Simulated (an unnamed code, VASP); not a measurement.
# ZrNi (Cmcm): VASP beside the unnamed code, part 2 of 2

Aim: how closely do two programs agree when they are given the same cell, functional and k mesh? The cell is taken from a series of runs on this material, whose earlier steps may have relaxed, scaled, displaced or heated it; both programs get it as it stands.

VASP 6.6.1 and the unnamed code.

So far: The structure; the unnamed code: relaxation of cell and atoms, r2SCAN; VASP: relaxation of cell and atoms, r2SCAN.

## 3. VASP: relaxation of cell and atoms, r2SCAN (continued)

Level of this step: r2SCAN, no spin polarisation; plane waves and PAW (Zr_sv, Ni) (VASP).

Numbers of over 12 decimals in the logs are rounded to 6 here.

OUTCAR, selected parts (step 3):

```text
ion  position               nearest neighbor table
   1  0.638  0.362  0.250-   4 2.65   4 2.65   4 2.65   4 2.65   3 2.75   3 2.75   3 2.80   2 3.43
                             2 3.43   2 3.44   2 3.44   2 3.44   2 3.44
   2  0.362  0.638  0.750-   3 2.65   3 2.65   3 2.65   3 2.65   4 2.75   4 2.75   4 2.80   1 3.43
                             1 3.43   1 3.44   1 3.44   1 3.44   1 3.44
   3  0.917  0.083  0.250-   4 2.62   4 2.62   2 2.65   2 2.65   2 2.65   2 2.65   1 2.75   1 2.75
                             1 2.80
   4  0.083  0.917  0.750-   3 2.62   3 2.62   1 2.65   1 2.65   1 2.65   1 2.65   2 2.75   2 2.75
                             2 2.80

  LATTYP: Found a base centered orthorhombic cell.
 ALAT       =     3.2625140000
 B/A-ratio  =     3.0780674045
 C/A-ratio  =     1.2374585979

 Subroutine GETGRP returns: Found  8 space group operations
 (whereof  4 operations were pure point group operations)

The static configuration has the point symmetry C_2h.
 The point group associated with its full space group is D_2h.

 Found    258 irreducible k-points:

   k-points           NKPTS =    258   k-points in BZ     NKDIM =    258   number of bands    NBANDS=     28

   dimension x,y,z NGX =    48 NGY =   48 NGZ =   36
   dimension x,y,z NGXF=    96 NGYF=   96 NGZF=   72

   ENCUT  =  660.0 eV  48.51 Ry    6.96 a.u.  11.06 11.06  8.46*2*pi/ulx,y,z

   NELECT =      44.0000    total number of electrons

 k-points in reciprocal lattice and weights: Automatic mesh
   0.00000000  0.00000000  0.00000000       0.001
   0.08333333  0.00000000  0.00000000       0.003
   0.16666667  0.00000000  0.00000000       0.003
   0.25000000  0.00000000  0.00000000       0.003
   0.33333333  0.00000000  0.00000000       0.003
   0.41666667 -0.00000000  0.00000000       0.003
   0.50000000  0.00000000  0.00000000       0.001
   0.08333333  0.08333333  0.00000000       0.001
   0.16666667  0.08333333  0.00000000       0.003
[...]
-0.41666667  0.41666667  0.50000000       0.001
   0.50000000  0.50000000  0.50000000       0.001

 average (electrostatic) potential at core
       1 -79.5018       2 -79.5018       3 -87.3079       4 -87.3079

 E-fermi :   9.4629

 k-point     1 :       0.0000    0.0000    0.0000
  band No.  band energies     occupation
    ...
     17       7.3624      2.00000
     18       7.5368      2.00000
     19       7.6653      2.00000
     20       7.9034      2.00000
     21       9.3284      1.87278
     22      10.0246      0.00003
     23      10.1853      0.00000
     24      10.7166      0.00000
     25      11.9582      0.00000
     26      12.0664      0.00000
    ...

 k-point     2 :       0.0833    0.0000    0.0000
  band No.  band energies     occupation
    ...
     17       7.3577      2.00000
     18       7.5530      2.00000
     19       7.6402      2.00000
     20       7.8812      2.00000
     21       9.1386      1.99695
     22       9.9869      0.00006
     23      10.2125      0.00000
     24      10.7315      0.00000
     25      11.5738      0.00000
     26      11.9261      0.00000
    ...

 k-point     3 :       0.1667    0.0000    0.0000
  band No.  band energies     occupation
    ...
     17       7.3244      2.00000
     18       7.5685      2.00000
     19       7.6173      2.00000
     20       7.8164      2.00000
     21       8.7762      2.00000
     22       9.8885      0.00040
     23      10.1670      0.00000
     24      10.7116      0.00000
     25      10.8749      0.00000
     26      11.9341      0.00000
    ...

  Total        0.0048074      0.0099784      0.0091839      0.0000000      0.0000000      0.0000000
  in kB        0.1164113      0.2416264      0.2223881      0.0000000      0.0000000      0.0000000
  external PRESSURE =       0.1934752 kB  Pullay stress =       0.0000000 kB

  energy-cutoff  :      660.00
  volume of cell :       66.16
      direct lattice vectors                 reciprocal lattice vectors
     1.634103782 -5.005186449 -0.000000000     0.305978118 -0.099896379 -0.000000000
     1.634103782  5.005186449  0.000000000     0.305978118  0.099896379  0.000000000
     0.000000000 -0.000000000  4.044809931     0.000000000 -0.000000000  0.247230406

 POSITION                                       TOTAL-FORCE (eV/Angst)
 -----------------------------------------------------------------------------------
      1.63410     -1.38271      1.01120         0.000000      0.000442      0.000000
      1.63410      1.38271      3.03361         0.000000     -0.000442      0.000000
      1.63410     -4.17383      1.01120         0.000000      0.001367      0.000000
      1.63410      4.17383      3.03361         0.000000     -0.001367      0.000000
 -----------------------------------------------------------------------------------
    total drift:                                0.000000      0.000000     -0.000837

  FREE ENERGIE OF THE ION-ELECTRON SYSTEM (eV)
  ---------------------------------------------------
  free  energy   TOTEN  =       -71.2596261929 eV

  energy  without entropy=      -71.2420847796  energy(sigma->0) =      -71.25085549

 reached required accuracy - stopping structural energy minimisation

 total charge
# of ion       s       p       d       tot
------------------------------------------
    1        2.214   5.993   1.532   9.739
    2        2.214   5.993   1.532   9.739
    3        0.620   0.506   8.333   9.459
    4        0.620   0.506   8.333   9.459
--------------------------------------------------
tot          5.668  12.999  19.730  38.397

[... 3 further parts left out ...]
```

## 4. Differences

Known differences besides the potentials themselves: VASP keeps PBE cores, the unnamed code makes them for the functional; the data sets hold 60 valence electrons in the unnamed code (on its PAW soft_1 files) and 44 in VASP; the cutoff is 500 eV in the unnamed code and 660 eV in VASP; the unnamed code adds a Pulay correction to the stress that steers its cell, VASP none. Total energies have different zeros and are not compared.

The two programs side by side:

```tsv
quantity	unnamed code	VASP	difference
volume (Å³)	66.17	66.16	+0.01 %
edge a after relaxation, in the typed setting (Å)	5.268	5.265	+0.06 %
edge c after relaxation, in the typed setting (Å)	4.045	4.045	+0.00 %
```

## 5. What came out

```yaml
difference_in_edge_a_after_relaxation_in_the_typed_setting_relaxation_of_cell_and_atoms_r2scan: 0.059 %
```

**Reading.** The difference in edge a after relaxation, in the typed setting is 0.059 % (relaxation of cell and atoms, r2SCAN), within the 1.2 % picked in this series as the mark of a large difference, as far as the stopping tolerances let one tell. The data sets hold unlike numbers of valence electrons (60 in the unnamed code and 44 in VASP), so part of the differences may come from the potentials. Such differences can come from data sets, numerical settings and the points named under the comparisons, not from the functional's error against experiment.

What the underlying runs cost (cell relaxation, r2SCAN, ZrNi, 4 atoms, k-mesh 12×12×10), on shared hosts:

| program | cutoff | hardware | wall time |
| --- | --- | --- | --- |
| VASP | 660 eV | 2 MPI ranks of Intel Xeon Platinum 8488C (Sapphire Rapids) | not given |
| unnamed code | 500 eV | 4 threads of Arm Neoverse V1 | 84 s |

[Lines on the potential files, build, host, timing and source positions are cut from VASP's logs without a mark.]

[Logs are printed without paths, hosts, clocks, repeated set-up lines and the standing remarks that a program may print on its own settings, such as how far it seeks lower states.]

[Hosts, paths, dates, database ids (printed as entryN), source tags and the programs' standing remarks are cut or masked in the printed files.]

[VASP runs that did not converge can be left out without a line of their own.]
